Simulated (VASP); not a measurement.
# Li3Au in VASP: notebook, part 2 of 2

VASP 6.6.1. Earlier steps stand in the parts before.

**3. Single point, PBEsol**

File INCAR:

```
SYSTEM = Li3Au
PREC = Accurate
ENCUT = 520
EDIFF = 1E-6
ISMEAR = 0
SIGMA = 0.1
LREAL = .False.
LASPH = .True.
NELM = 60
ALGO = Normal
ISIF = 2
LWAVE = .False.
LCHARG = .False.
LDIPOL = .True.
IDIPOL = 3
DIPOL = 0.5 0.5 0.500
GGA = PS
NBANDS = 42
```

File KPOINTS:

```
Automatic mesh
0
Gamma
  9 9 1
  0 0 0
```

File POSCAR:

```
Li3Au
1.0
    4.3970540107      0.0000000000      0.0000000000
   -2.1985270053      3.8079604750      0.0000000000
    0.0000000000      0.0000000000     24.8729938061
Li Au
9 3
Direct
    0.3333333333      0.6666666667      0.3015318565
    0.0000000000      0.0000000000      0.3376169735
    0.3333333333      0.6666666667      0.4097872075
    0.0000000000      0.0000000000      0.4458723245
    0.6666666667      0.3333333333      0.4819574415
    0.0000000000      0.0000000000      0.5541276755
    0.6666666667      0.3333333333      0.5902127925
    0.3333333333      0.6666666667      0.6262979095
    0.6666666667      0.3333333333      0.6984681435
    0.6666666667      0.3333333333      0.3737020905
    0.3333333333      0.6666666667      0.5180425585
    0.0000000000      0.0000000000      0.6623830265
```

Potentials or basis: VASP PAW PBE potentials, release 64 (Li_sv, Au).

Run with:

```bash
> cat potpaw_PBE.64/Li_sv/POTCAR potpaw_PBE.64/Au/POTCAR > POTCAR
> mpirun -np 1 vasp_std > vasp.out
```

OUTCAR:

```text
SYSTEM = Li3Au
   PREC = Accurate
   ENCUT = 520
   EDIFF = 1E-6
   ISMEAR = 0
   LREAL = .False.
   LASPH = .True.
   NELM = 60
   ISIF = 2
   GGA = PS

 ion  position               nearest neighbor table
   1  0.333  0.667  0.302-
   2  0.000  0.000  0.338-  10 2.69  10 2.69  10 2.69
   3  0.333  0.667  0.410-  10 2.69  10 2.69  11 2.69  10 2.69
   4  0.000  0.000  0.446-
   5  0.667  0.333  0.482-  11 2.69  11 2.69  10 2.69  11 2.69
   6  0.000  0.000  0.554-  11 2.69  11 2.69  11 2.69  12 2.69
   7  0.667  0.333  0.590-
   8  0.333  0.667  0.626-  12 2.69  12 2.69  12 2.69  11 2.69
   9  0.667  0.333  0.698-  12 2.69  12 2.69  12 2.69
  10  0.667  0.333  0.374-   3 2.69   2 2.69   3 2.69   2 2.69   2 2.69   5 2.69   3 2.69
  11  0.333  0.667  0.518-   5 2.69   6 2.69   5 2.69   6 2.69   6 2.69   3 2.69   8 2.69   5 2.69

  12  0.000  0.000  0.662-   8 2.69   9 2.69   8 2.69   9 2.69   9 2.69   8 2.69   6 2.69

  LATTYP: Found a hexagonal cell.
 ALAT       =     4.3970540107
 C/A-ratio  =     5.6567405689

  Lattice vectors:

 A1 = (   4.3970540107,   0.0000000000,   0.0000000000)
 A2 = (  -2.1985270053,   3.8079604750,   0.0000000000)
 A3 = (   0.0000000000,   0.0000000000,  24.8729938061)

Analysis of symmetry for initial positions (statically):
=====================================================================
 Subroutine PRICEL returns:
 Original cell was already a primitive cell.

 Routine SETGRP: Setting up the symmetry group for a
 hexagonal supercell.

 Subroutine GETGRP returns: Found  6 space group operations
 (whereof  6 operations were pure point group operations)
 out of a pool of 24 trial point group operations.

The static configuration has the point symmetry C_3v.

Analysis of symmetry for dynamics (positions and initial velocities):
=====================================================================
 Subroutine PRICEL returns:
 Original cell was already a primitive cell.

 Routine SETGRP: Setting up the symmetry group for a
 hexagonal supercell.

 Subroutine GETGRP returns: Found  6 space group operations
 (whereof  6 operations were pure point group operations)
 out of a pool of 24 trial point group operations.

The dynamic configuration has the point symmetry C_3v.

 Subroutine INISYM returns: Found  6 space group operations
 (whereof  6 operations are pure point group operations),
 and found     1 'primitive' translations

----------------------------------------------------------------------------------------

                                     Primitive cell

  volume of cell :     416.4686

  direct lattice vectors                    reciprocal lattice vectors
     4.397054011  0.000000000  0.000000000     0.227424998  0.131303884  0.000000000
    -2.198527005  3.807960475  0.000000000     0.000000000  0.262607768  0.000000000
     0.000000000  0.000000000 24.872993806     0.000000000  0.000000000  0.040204248

  length of vectors
     4.397054011  4.397054011 24.872993806     0.262607768  0.262607768  0.040204248

  position of ions in fractional coordinates (direct lattice)
     0.333333333  0.666666667  0.301531856
[... 73 lines left out ...]
   NGX,Y,Z   is equivalent  to a cutoff of  13.61, 13.61, 12.83 a.u.
   NGXF,Y,Z  is equivalent  to a cutoff of  27.22, 27.22, 25.67 a.u.
 SYSTEM =  Li3Au
   PREC   = accura    normal or accurate (medium, high low for compatibility)
   ISTART =      0    job   : 0-new  1-cont  2-samecut
   ICHARG =      2    charge: 1-file 2-atom 10-const
   ISPIN  =      1    spin polarized calculation?
   LNONCOLLINEAR =      F non collinear calculations
   LSORBIT =      F    spin-orbit coupling
   LASPH  =      T    aspherical Exc in radial PAW
   ENCUT  =  520.0 eV  38.22 Ry    6.18 a.u.   8.18  8.18 46.25*2*pi/ulx,y,z
   NELM   =     60;   NELMIN=  2; NELMDL= -5     # of ELM steps
   EDIFF  = 0.1E-05   stopping-criterion for ELM
   LREAL  =      F    real-space projection
   EDIFFG = 0.1E-04   stopping-criterion for IOM
   NSW    =      0    number of steps for IOM
   IBRION =     -1    ionic relax: 0-MD 1-quasi-New 2-CG
   NFREE  =      0    steps in history (QN), initial steepest desc. (CG)
   ISIF   =      2    stress and relaxation
   ISYM   =      2    0-nonsym 1-usesym 2-fastsym
   POTIM  = 0.5000    time-step for ionic-motion
   TEBEG  =    0.0;   TEEND  =   0.0 temperature during run
   PSTRESS=    0.0 pullay stress
   NELECT =      60.0000    total number of electrons
   NUPDOWN=      -1.0000    fix difference up-down
   EMIN   =  10.00;   EMAX   =-10.00  energy-range for DOS
   EFERMI =   0.00;   METHOD = LEGACY
   ISMEAR =     0;   SIGMA  =   0.10  broadening in eV -4-tet -1-fermi 0-gaus
   EFERMI_NEDOS =   21; number of points for ismear=-14 and -15
   IALGO  =     38    algorithm
   IMIX   =      4    mixing-type and parameters
     AMIX     =   0.40;   BMIX     =  1.00
     AMIX_MAG =   1.60;   BMIX_MAG =  1.00
  volume/ion in A,a.u.               =      34.71       234.21
  Fermi-wavevector in a.u.,A,eV,Ry     =   0.858218  1.621798 10.021219  0.736539
  Thomas-Fermi vector in A             =   1.975390
   LORBIT       =      0    0 simple, 1 ext, 2 COOP (PROOUT), +10 PAW based schemes
   GGA     = PS    functional components
   LHFCALC =     F    Hartree Fock is set to
   AEXX    =    0.0000 exact exchange contribution
   IVDW    =     0    specifies the selected vdW correction
   LEPSILON=     F    determine dielectric tensor
   LRPA    =     F    only Hartree local field effects (RPA)
 non-spin polarized calculation
 Gauss-broadening in eV      SIGMA  =   0.10
  energy-cutoff  :      520.00
  volume of cell :      416.47
 maximum number of plane-waves:     11240
 NGX is ok and might be reduce to    36
   NGX = 17   NGY = 17   NGZ = 93

 dipolmoment           0.000000      0.000000     -0.011795 electrons x Angstroem

 number of electron      60.0000032 magnetization

 dipolmoment           0.000000      0.000000      0.005622 electrons x Angstroem

 Free energy of the ion-electron system (eV)
  ---------------------------------------------------
  ext. energy  EPLUGINS =         0.00000000
  ---------------------------------------------------
  free energy    TOTEN  =       -32.32980063 eV

  energy without entropy =      -32.30804411  energy(sigma->0) =      -32.31892237

 E-fermi :  -0.1236     XC(G=0):  -4.8375

 val. band max:       -0.1760679828   @ k =   0.2222   0.0000   0.0000
 cond. band min:      -0.0952841527   @ k =   0.4444   0.0000   0.0000
 fundamental gap:      0.0807838300
 Fermi energy:        -0.1236371455

 k-point     1 :       0.0000    0.0000    0.0000
  band No.  band energies     occupation
      1     -46.7869      2.00000
      2     -46.1474      2.00000
      3     -45.8065      2.00000
      4     -45.6979      2.00000
      5     -45.6838      2.00000
      6     -45.2747      2.00000
[... 529 lines left out ...]
     41       5.0125      0.00000
     42       5.5941      0.00000

------------------------ aborting loop because EDIFF is reached ----------------------------------------

 vacuum level on the upper side and lower side of the slab       (xc-potential included)        -0.146        -0.228

  FORCE on cell =-STRESS in cart. coord.  units (eV):
  Direction    XX          YY          ZZ          XY          YZ          ZX
  --------------------------------------------------------------------------------------
  -------------------------------------------------------------------------------------
  Total       -1.5943566     -1.5943566     -0.4265020     -0.0000000      0.0000000     -0.0000000
  in kB       -6.1335759     -6.1335759     -1.6407762     -0.0000000      0.0000000     -0.0000000
  external PRESSURE =      -4.6359760 kB  Pullay stress =       0.0000000 kB

 VOLUME and BASIS-vectors are now :
 -----------------------------------------------------------------------------
  energy-cutoff  :      520.00
  volume of cell :      416.47
      direct lattice vectors                 reciprocal lattice vectors
     4.397054011  0.000000000  0.000000000     0.227424998  0.131303884  0.000000000
    -2.198527005  3.807960475  0.000000000     0.000000000  0.262607768  0.000000000
     0.000000000  0.000000000 24.872993806     0.000000000  0.000000000  0.040204248

 POSITION                                       TOTAL-FORCE (eV/Angst)
 -----------------------------------------------------------------------------------
     -0.00000      2.53864      7.50000        -0.000000      0.000000     -0.022149
      0.00000      0.00000      8.39754        -0.000000     -0.000000      0.275474
     -0.00000      2.53864     10.19263         0.000000     -0.000000      0.009377
      0.00000      0.00000     11.09018        -0.000000      0.000000      0.015068
      2.19853      1.26932     11.98772        -0.000000     -0.000000     -0.026420
      0.00000      0.00000     13.78281         0.000000     -0.000000      0.044018
      2.19853      1.26932     14.68036        -0.000000     -0.000000     -0.044346
     -0.00000      2.53864     15.57790        -0.000000     -0.000000      0.341141
      2.19853      1.26932     17.37299         0.000000     -0.000000      0.269220
      2.19853      1.26932      9.29509         0.000000     -0.000000     -0.265250
     -0.00000      2.53864     12.88527        -0.000000     -0.000000     -0.009739
      0.00000      0.00000     16.47545        -0.000000     -0.000000     -0.586393
 -----------------------------------------------------------------------------------
    total drift:                               -0.000000     -0.000000      0.000391

  FREE ENERGIE OF THE ION-ELECTRON SYSTEM (eV)
  ---------------------------------------------------
  free  energy   TOTEN  =       -32.3298006292 eV

  energy  without entropy=      -32.3080441051  energy(sigma->0) =      -32.31892237

 vacuum level on the upper side and lower side of the slab         2.965         2.877
```

Wall time 11 min (1 thread of Intel Xeon 8259CL, shared host); peak memory 0.63 GiB.

What came out:

| Item | Value |
| --- | --- |
| Free energy | -32.3298 eV |
| Largest force | 0.586 eV/Å |
| Band gap on the k mesh | zero (bands 30 and 31 overlap by 1.27 eV) |

Forces in eV/Å, atoms in the order of the input:
```
Li   0.000  0.000 -0.022
Li   0.000  0.000  0.275
Li   0.000  0.000  0.009
Li   0.000  0.000  0.015
Li   0.000  0.000 -0.026
Li   0.000  0.000  0.044
Li   0.000  0.000 -0.044
Li   0.000  0.000  0.341
Li   0.000  0.000  0.269
Au   0.000  0.000 -0.265
Au   0.000  0.000 -0.010
Au   0.000  0.000 -0.586
```

Levels at points of the mesh, in eV from the Fermi level:
| k point | band 26 | band 27 | band 28 | band 29 | band 30 | band 31 | band 32 | band 33 | band 34 | band 35 |
| --- | --- | --- | --- | --- | --- | --- | --- | --- | --- | --- |
| (0.00, 0.00, 0.00) | -3.88 | -3.69 | -1.55 | -0.38 | 0.97 | 2.24 | 3.22 | 3.31 | 3.37 | 3.37 |

Caveat: the cutoff is under 1.25 times the usual one of these potentials, so pressure, stress and relaxed cells hold a basis-set (Pulay) error; the PAW data sets were made with another functional, which shifts forces and pressure a little; spin-orbit coupling is left out, which moves the levels of the heavy elements.

The gap in the log of VASP goes by the Fermi energy; the results here count the filled bands.